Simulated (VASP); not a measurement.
# Lattice of In2Bi across functionals and dispersion corrections, part 3 of 3

Aim: relax In2Bi at several levels and hold each cell against experiment. LASPH is on for some levels and off for others; the table marks which. The start is a cell from a database of measured crystal structures.

VASP 6.6.1, plane waves and PAW; the level of theory is named at each step.

Still holding for the runs below: The k-mesh is coarse for a metal.

So far. Step 4 (Relaxation with r2SCAN): It ends at 28.99 Å³/atom, +2.4 % from the start, with -0.02 GPa left. The conventional cell has a = 5.428 and c = 6.817 Å. Step 5 (Relaxation with r2SCAN + rVV10): It ends at 28.40 Å³/atom, +0.3 % from the start, with 0.01 GPa left. The conventional cell has a = 5.397 and c = 6.755 Å. Against plain r2SCAN, the dispersion term moves a by -0.6 % and c by -0.9 %.

## (6) Relaxation with AM05

This step: AM05; plane waves and PAW (In_d, Bi_d) (VASP 6.6.1).

AM05 is built from the electron gas and the surface model, and does well on lattice constants.

Contents of INCAR:

```
SYSTEM = In2Bi
PREC = Accurate
ENCUT = 520
EDIFF = 1E-06
NELM = 100
ISMEAR = -1
SIGMA = 0.05
LREAL = .FALSE.
ALGO = Normal
GGA = AM
NBANDS = 50
LORBIT = 11
LWAVE = .FALSE.
LCHARG = .FALSE.
KPAR = 4
IBRION = 2
NSW = 60
ISIF = 3
EDIFFG = -0.01
```

Contents of POSCAR:

```
In2Bi
1.0
    5.4760000000      0.0000000000      0.0000000000
   -2.7380000000      4.7423551111      0.0000000000
    0.0000000000      0.0000000000      6.5400000000
In Bi
4 2
Direct
    0.0000000000      0.0000000000      0.0000000000
    0.0000000000      0.0000000000      0.5000000000
    0.3333333333      0.6666666667      0.7500000000
    0.6666666667      0.3333333333      0.2500000000
    0.3333333333      0.6666666667      0.2500000000
    0.6666666667      0.3333333333      0.7500000000
```

Contents of KPOINTS:

```
Automatic mesh
0
Gamma
5 5 4
0 0 0
```

The projector-augmented-wave data sets are In_d and Bi_d (PBE family, release 64).

The run is started by

```bash
$ mpirun -np 4 vasp_std
```

Log:

```text
[... set-up lines as in an earlier step ...]
 entering main loop
       N       E                     dE             d eps       ncg     rms          rms(c)
DAV:   1     0.939479113388E+03    0.93948E+03   -0.39685E+04  1500   0.219E+03
DAV:   2     0.108340571700E+03   -0.83114E+03   -0.81648E+03  1500   0.579E+02
DAV:   3    -0.115793935084E+02   -0.11992E+03   -0.11715E+03  1646   0.234E+02
DAV:   4    -0.185658347397E+02   -0.69864E+01   -0.69245E+01  1724   0.594E+01
[...]
DAV:  11    -0.187658816441E+02    0.10712E-05   -0.33226E-05  1804   0.409E-02    0.268E-02
DAV:  12    -0.187658797127E+02    0.19314E-05   -0.15918E-05  1970   0.483E-02    0.501E-03
DAV:  13    -0.187658799104E+02   -0.19774E-06   -0.30534E-06  1192   0.144E-02
   1 F= -.18765880E+02 E0= -.18753457E+02  d E =-.187659E+02
[...]
2 F= -.18841046E+02 E0= -.18833200E+02  d E =-.751664E-01
[...]
3 F= -.18844392E+02 E0= -.18837009E+02  d E =-.785117E-01
[...]
4 F= -.18844389E+02 E0= -.18837042E+02  d E =-.785087E-01
[...]
5 F= -.18847093E+02 E0= -.18839845E+02  d E =-.270435E-02
 trial-energy change:   -0.002704  1 .order   -0.002729   -0.005679    0.000221
 step:   1.0113(harm=  1.0122)  dis= 0.00000  next Energy=   -18.847097 (dE=-0.271E-02)
 reached required accuracy - stopping structural energy minimisation
```

The job ended after 2.1 min (4 MPI ranks of AMD EPYC 9R45, shared host; peak memory 1.3 GiB).

OUTCAR, selected parts (step 6):

```text
  Total        0.0092010      0.0092010     -0.0390979      0.0000000      0.0000000      0.0000000
  in kB        0.0879133      0.0879133     -0.3735694      0.0000000      0.0000000      0.0000000
  external PRESSURE =      -0.0659143 kB  Pullay stress =       0.0000000 kB

 POSITION                                       TOTAL-FORCE (eV/Angst)
 -----------------------------------------------------------------------------------
      0.00000      0.00000      0.00000        -0.000000     -0.000000      0.000000
      0.00000     -0.00000      3.36370        -0.000000     -0.000000      0.000000
     -0.00000      3.09739      5.04555        -0.000000     -0.000000     -0.000000
      2.68242      1.54870      1.68185         0.000000     -0.000000     -0.000000
     -0.00000      3.09739      1.68185         0.000000      0.000000      0.000000
      2.68242      1.54870      5.04555        -0.000000      0.000000     -0.000000
 -----------------------------------------------------------------------------------
    total drift:                               -0.000000     -0.000000     -0.000000

  FREE ENERGIE OF THE ION-ELECTRON SYSTEM (eV)
  ---------------------------------------------------
  free  energy   TOTEN  =       -18.8470929368 eV

  energy  without entropy=      -18.8325976351  energy(sigma->0) =      -18.83984529

[... 2 parts as in an earlier step ...]

[... 2 further parts left out ...]
[key lines of the parts left out:]
E-fermi :   7.4888
```

It ends at 27.95 Å³/atom, -1.3 % from the start, with -0.01 GPa left. The conventional cell has a = 5.365 and c = 6.727 Å.

## (7) Relaxation with PBEsol + D3(BJ)

This step: PBEsol with D3(BJ); plane waves and PAW (In_d, Bi_d) (VASP 6.6.1).

A dispersion term adds the long-range attraction that semilocal functionals lack. D3 with Becke-Johnson damping keeps a finite attraction at short range.

INCAR: that of step 6 with these lines changed.

```diff
@@ -9,3 +9,4 @@
 ALGO = Normal
-GGA = AM
+GGA = PS
+IVDW = 12
 NBANDS = 50
```

POSCAR is that of step 6.

KPOINTS is that of step 6.

The run is started by

```bash
$ mpirun -np 4 vasp_std
```

Log:

```text
[... set-up lines as in an earlier step ...]
 entering main loop
       N       E                     dE             d eps       ncg     rms          rms(c)
[... 13 cycles as in an earlier step ...]
   1 F= -.22943210E+02 E0= -.22930876E+02  d E =-.229432E+02
[...]
2 F= -.23126286E+02 E0= -.23118570E+02  d E =-.183076E+00
[...]
3 F= -.23130045E+02 E0= -.23122135E+02  d E =-.186836E+00
[...]
4 F= -.23135573E+02 E0= -.23128200E+02  d E =-.552748E-02
[...]
5 F= -.23135599E+02 E0= -.23128255E+02  d E =-.555306E-02
[...]
6 F= -.23135595E+02 E0= -.23128258E+02  d E =-.554920E-02
[...]
7 F= -.23135655E+02 E0= -.23128308E+02  d E =-.602510E-04
 trial-energy change:   -0.000060  1 .order   -0.000066   -0.000172    0.000041
 step:   0.7802(harm=  0.8063)  dis= 0.00000  next Energy=   -23.135659 (dE=-0.648E-04)
 reached required accuracy - stopping structural energy minimisation
```

It took 2.1 min on 4 MPI ranks; peak memory 1.4 GiB; 7.5 min of CPU time.

Parts of OUTCAR (step 7):

```text
 Edisp (eV)   -2.61178

 Edisp (eV)   -2.60673

  Total      -0.01932    -0.01932    -0.04047     0.00000     0.00000     0.00000
  in kB      -0.19486    -0.19486    -0.40814     0.00000     0.00000     0.00000
  external pressure =       -0.27 kB  Pullay stress =        0.00 kB

 POSITION                                       TOTAL-FORCE (eV/Angst)
 -----------------------------------------------------------------------------------
      0.00000      0.00000      0.00000         0.000000     -0.000000     -0.000000
      0.00000     -0.00000      3.28995         0.000000     -0.000000     -0.000000
     -0.00000      3.04855      4.93493        -0.000000      0.000000     -0.000000
      2.64012      1.52428      1.64498         0.000000      0.000000      0.000000
     -0.00000      3.04855      1.64498        -0.000000     -0.000000      0.000000
      2.64012      1.52428      4.93493        -0.000000      0.000000      0.000000
 -----------------------------------------------------------------------------------
    total drift:                               -0.000000     -0.000000     -0.000000

  FREE ENERGIE OF THE ION-ELECTRON SYSTEM (eV)
  ---------------------------------------------------
  free  energy   TOTEN  =       -23.1356549377 eV

  energy  without entropy=      -23.1209617889  energy(sigma->0) =      -23.12830836

[... 2 parts as in an earlier step ...]

[... 2 further parts left out ...]
[key lines of the parts left out:]
E-fermi :   8.1022
```

Dispersion corrections of this kind ignore metallic screening and tend to overbind metals.

It ends at 26.48 Å³/atom, -6.5 % from the start, with -0.03 GPa left. The conventional cell has a = 5.280 and c = 6.580 Å. Against plain PBEsol, the dispersion term moves a by -1.5 % and c by -2.1 %.

## (8) Relaxation with r2SCAN + D4

This step: r2SCAN with D4; plane waves and PAW (In_d, Bi_d) (VASP 6.6.1).

D4 lets the coefficients depend on atomic charges too.

INCAR: that of step 7 with these lines changed.

```diff
@@ -9,4 +9,9 @@
 ALGO = Normal
-GGA = PS
-IVDW = 12
+METAGGA = R2SCAN
+IVDW = 13
+VDW_S6 = 1
+VDW_S8 = 0.6018749
+VDW_A1 = 0.51559235
+VDW_A2 = 5.77342911
+LASPH = .TRUE.
 NBANDS = 50
```

POSCAR is that of step 7.

KPOINTS is that of step 7.

The run is started by

```bash
$ mpirun -np 4 vasp_std
```

Log:

```text
[... set-up lines as in an earlier step ...]
 entering main loop
       N       E                     dE             d eps       ncg     rms          rms(c)
[... 14 cycles as in an earlier step ...]
   1 F= -.20790189E+03 E0= -.20789028E+03  d E =-.207902E+03
[...]
N       E                     dE             d eps       ncg     rms          rms(c)
DAV:   1    -0.207613710970E+03   -0.50790E+00   -0.16999E+01  1780   0.256E+01    0.341E+00
DAV:   2    -0.207317035023E+03    0.29668E+00   -0.75277E-01  1642   0.809E+00    0.211E+00
DAV:   3    -0.207167698015E+03    0.14934E+00   -0.26173E-01  1868   0.399E+00    0.330E-01
DAV:   4    -0.207172690412E+03   -0.49924E-02   -0.53144E-02  1748   0.187E+00    0.318E-01
DAV:   5    -0.207172646569E+03    0.43843E-04   -0.31620E-03  2226   0.488E-01    0.180E-01
DAV:   6    -0.207172709982E+03   -0.63413E-04   -0.33503E-04  2028   0.204E-01    0.667E-02
DAV:   7    -0.207172720500E+03   -0.10518E-04   -0.91961E-05  1822   0.900E-02    0.141E-02
DAV:   8    -0.207172723464E+03   -0.29637E-05   -0.11738E-05  1950   0.225E-02    0.714E-03
[...]
2 F= -.20796482E+03 E0= -.20795737E+03  d E =-.629325E-01
 trial-energy change:   -0.062932  1 .order   -0.061535   -0.092110   -0.030960
 step:   1.4236(harm=  1.5063)  dis= 0.00000  next Energy=  -207.971485 (dE=-0.696E-01)
[...]
N       E                     dE             d eps       ncg     rms          rms(c)
DAV:   1    -0.207256416772E+03   -0.83693E-01   -0.29274E+00  1724   0.104E+01    0.141E+00
DAV:   2    -0.207205603031E+03    0.50814E-01   -0.13072E-01  1672   0.357E+00    0.887E-01
DAV:   3    -0.207179884206E+03    0.25719E-01   -0.46695E-02  1826   0.198E+00    0.135E-01
DAV:   4    -0.207181001546E+03   -0.11173E-02   -0.11670E-02  1700   0.907E-01    0.134E-01
DAV:   5    -0.207180958789E+03    0.42756E-04   -0.55671E-04  2146   0.234E-01    0.828E-02
DAV:   6    -0.207180973776E+03   -0.14987E-04   -0.93534E-05  2052   0.108E-01    0.331E-02
DAV:   7    -0.207180976788E+03   -0.30118E-05   -0.20202E-05  1634   0.423E-02    0.124E-02
DAV:   8    -0.207180978049E+03   -0.12609E-05   -0.25491E-06  1114   0.143E-02    0.276E-03
DAV:   9    -0.207180977529E+03    0.51994E-06   -0.72995E-07   816   0.902E-03
   3 F= -.20797157E+03 E0= -.20796469E+03  d E =-.696782E-01
[...]
reached required accuracy - stopping structural energy minimisation
```

Run time: 4.6 min. Hardware: 4 MPI ranks; peak memory 1.4 GiB; 17 min of CPU time.

Parts of OUTCAR (step 8):

```text
  Edisp (eV):   -0.79059

  Total      -0.03447    -0.03447     0.05112     0.00000     0.00000     0.00000
  in kB      -0.32273    -0.32273     0.47868     0.00000     0.00000     0.00000
  external pressure =       -0.06 kB  Pullay stress =        0.00 kB

 POSITION                                       TOTAL-FORCE (eV/Angst)
 -----------------------------------------------------------------------------------
      0.00000      0.00000      0.00000         0.000000      0.000000     -0.000000
      0.00000      0.00000      3.38160         0.000000      0.000000     -0.000000
     -0.00000      3.12057      5.07239        -0.000000     -0.000000      0.000000
      2.70250      1.56029      1.69080         0.000000      0.000000      0.000000
     -0.00000      3.12057      1.69080         0.000000      0.000000      0.000000
      2.70250      1.56029      5.07239        -0.000000     -0.000000     -0.000000
 -----------------------------------------------------------------------------------
    total drift:                               -0.000000     -0.000000     -0.000000

  FREE ENERGIE OF THE ION-ELECTRON SYSTEM (eV)
  ---------------------------------------------------
  free  energy   TOTEN  =      -207.9715669589 eV

  energy  without entropy=     -207.9578130399  energy(sigma->0) =     -207.96469000

[... 2 parts as in an earlier step ...]

[... 2 further parts left out ...]
[key lines of the parts left out:]
E-fermi :   7.3910
```

It ends at 28.52 Å³/atom, +0.7 % from the start, with -0.01 GPa left. The conventional cell has a = 5.405 and c = 6.763 Å. Against plain r2SCAN, the dispersion term moves a by -0.4 % and c by -0.8 %.

## (9) The cells as a table

This step: relaxed cells at several levels; plane waves and PAW (VASP 6.6.1).

This step runs nothing: it gathers the runs above.

Lengths are those of the conventional cell; cost is the wall time of each run, as given at its step, times its ranks, without the set-up around it; LASPH differs between rows, which moves results and costs too. Results by level, by row:

| level | volume (Å³/atom) | change from the start (%) | a (Å) | c (Å) | cost (core minutes) | LASPH |
| --- | --- | --- | --- | --- | --- | --- |
| LDA | 27.03 | -4.5 | 5.31 | 6.642 | 6.47 | off |
| PBEsol | 27.86 | -1.6 | 5.359 | 6.719 | 5.47 | off |
| r2SCAN | 28.99 | 2.4 | 5.428 | 6.817 | 23.7 | on |
| r2SCAN + rVV10 | 28.4 | 0.3 | 5.397 | 6.755 | 57.7 | on |
| AM05 | 27.95 | -1.3 | 5.365 | 6.727 | 8.53 | off |
| PBEsol + D3(BJ) | 26.48 | -6.5 | 5.28 | 6.58 | 8.21 | off |
| r2SCAN + D4 | 28.52 | 0.7 | 5.405 | 6.763 | 18.5 | on |

## (10) Results

| Quantity | Value |
| --- | --- |
| volume, LDA | 27.03 Å³/atom |
| volume, PBEsol | 27.86 Å³/atom |
| volume, r2SCAN | 28.99 Å³/atom |
| volume, r2SCAN + rVV10 | 28.40 Å³/atom |
| volume, AM05 | 27.95 Å³/atom |
| volume, PBEsol + D3(BJ) | 26.48 Å³/atom |
| volume, r2SCAN + D4 | 28.52 Å³/atom |

For In2Bi the levels give volumes between 26.48 Å³/atom (PBEsol + D3(BJ)) and 28.99 Å³/atom (r2SCAN), a spread of 9.5 %, while the cost of the finished runs spans a factor of 11. No level comes within 1 % of experiment on every length. Thermal and zero-point expansion, often some tenths of a per cent in length, bear on this order: with the measured lengths lowered by an assumed 0.4 % the nearest becomes LDA. The costs hold the number of ionic steps as well as the price of the functional. Adding rVV10 to r2SCAN changes the volume by -2.1 % (a by -0.6 % and c by -0.9 %). Adding D3(BJ) to PBEsol changes the volume by -4.9 % (a by -1.5 % and c by -2.1 %). Adding D4 to r2SCAN changes the volume by -1.6 % (a by -0.4 % and c by -0.8 %). Pairwise corrections of the D and TS kind ignore the screening in a metal, so they may overbind here. Within 0.02 Å all end in space group P6_3/mmc; the runs can't lower the symmetry of the start. The k-sampling is coarse for a metal, so the Fermi level, pressures and the shape of the cell carry errors. Spin-orbit coupling is left out. LASPH is on for some levels and off for others, so differences between them are not the functional's alone. Each is a single relaxation on the plane waves of the start cell, so larger changes of volume carry a basis-set error that was not tested here.

Computed beside measured:

```
              quantity  measured             LDA          PBEsol          r2SCAN  r2SCAN + rVV10            AM05  PBEsol + D3(BJ)     r2SCAN + D4
lattice constant a (Å)    5.4728  5.310 (-3.0 %)  5.359 (-2.1 %)  5.428 (-0.8 %)  5.397 (-1.4 %)  5.365 (-2.0 %)   5.280 (-3.5 %)  5.405 (-1.2 %)
lattice constant c (Å)    6.5333  6.642 (+1.7 %)  6.719 (+2.8 %)  6.817 (+4.3 %)  6.755 (+3.4 %)  6.727 (+3.0 %)   6.580 (+0.7 %)  6.763 (+3.5 %)
```

Measured values from arxiv:2105.11850 (2021).

How well it matches: For the lattice constant a, of the levels listed nearest comes r2SCAN (-0.8 %, fair agreement) and farthest PBEsol + D3(BJ) (-3.5 %, a clear miss). For the lattice constant c, of the levels listed nearest comes PBEsol + D3(BJ) (+0.7 %, good agreement) and farthest r2SCAN (+4.3 %, a clear miss). The grades are ours: good and fair within 0.7 and 1.5 % for the lattice constant a and 0.8 and 2 % for the lattice constant c. Zero-point motion and thermal expansion (measured at up to 150 K) are not in the computed lattice constants.

[Lines on the potential files, build, host, timing and source positions are cut from VASP's logs without a mark.]

[Logs are printed without paths, hosts, clocks, repeated set-up lines and the standing remarks that a program may print on its own settings, such as how far it seeks lower states.]

[Hosts, paths, dates, database ids (printed as entryN), source tags and the programs' standing remarks are cut or masked in the printed files.]

[A measured line is paired with the nearest computed mode of its activity, which favours agreement.]

[In band tables of VASP the shares of atoms and orbitals are scaled to a sum of 1 inside the atoms' spheres.]
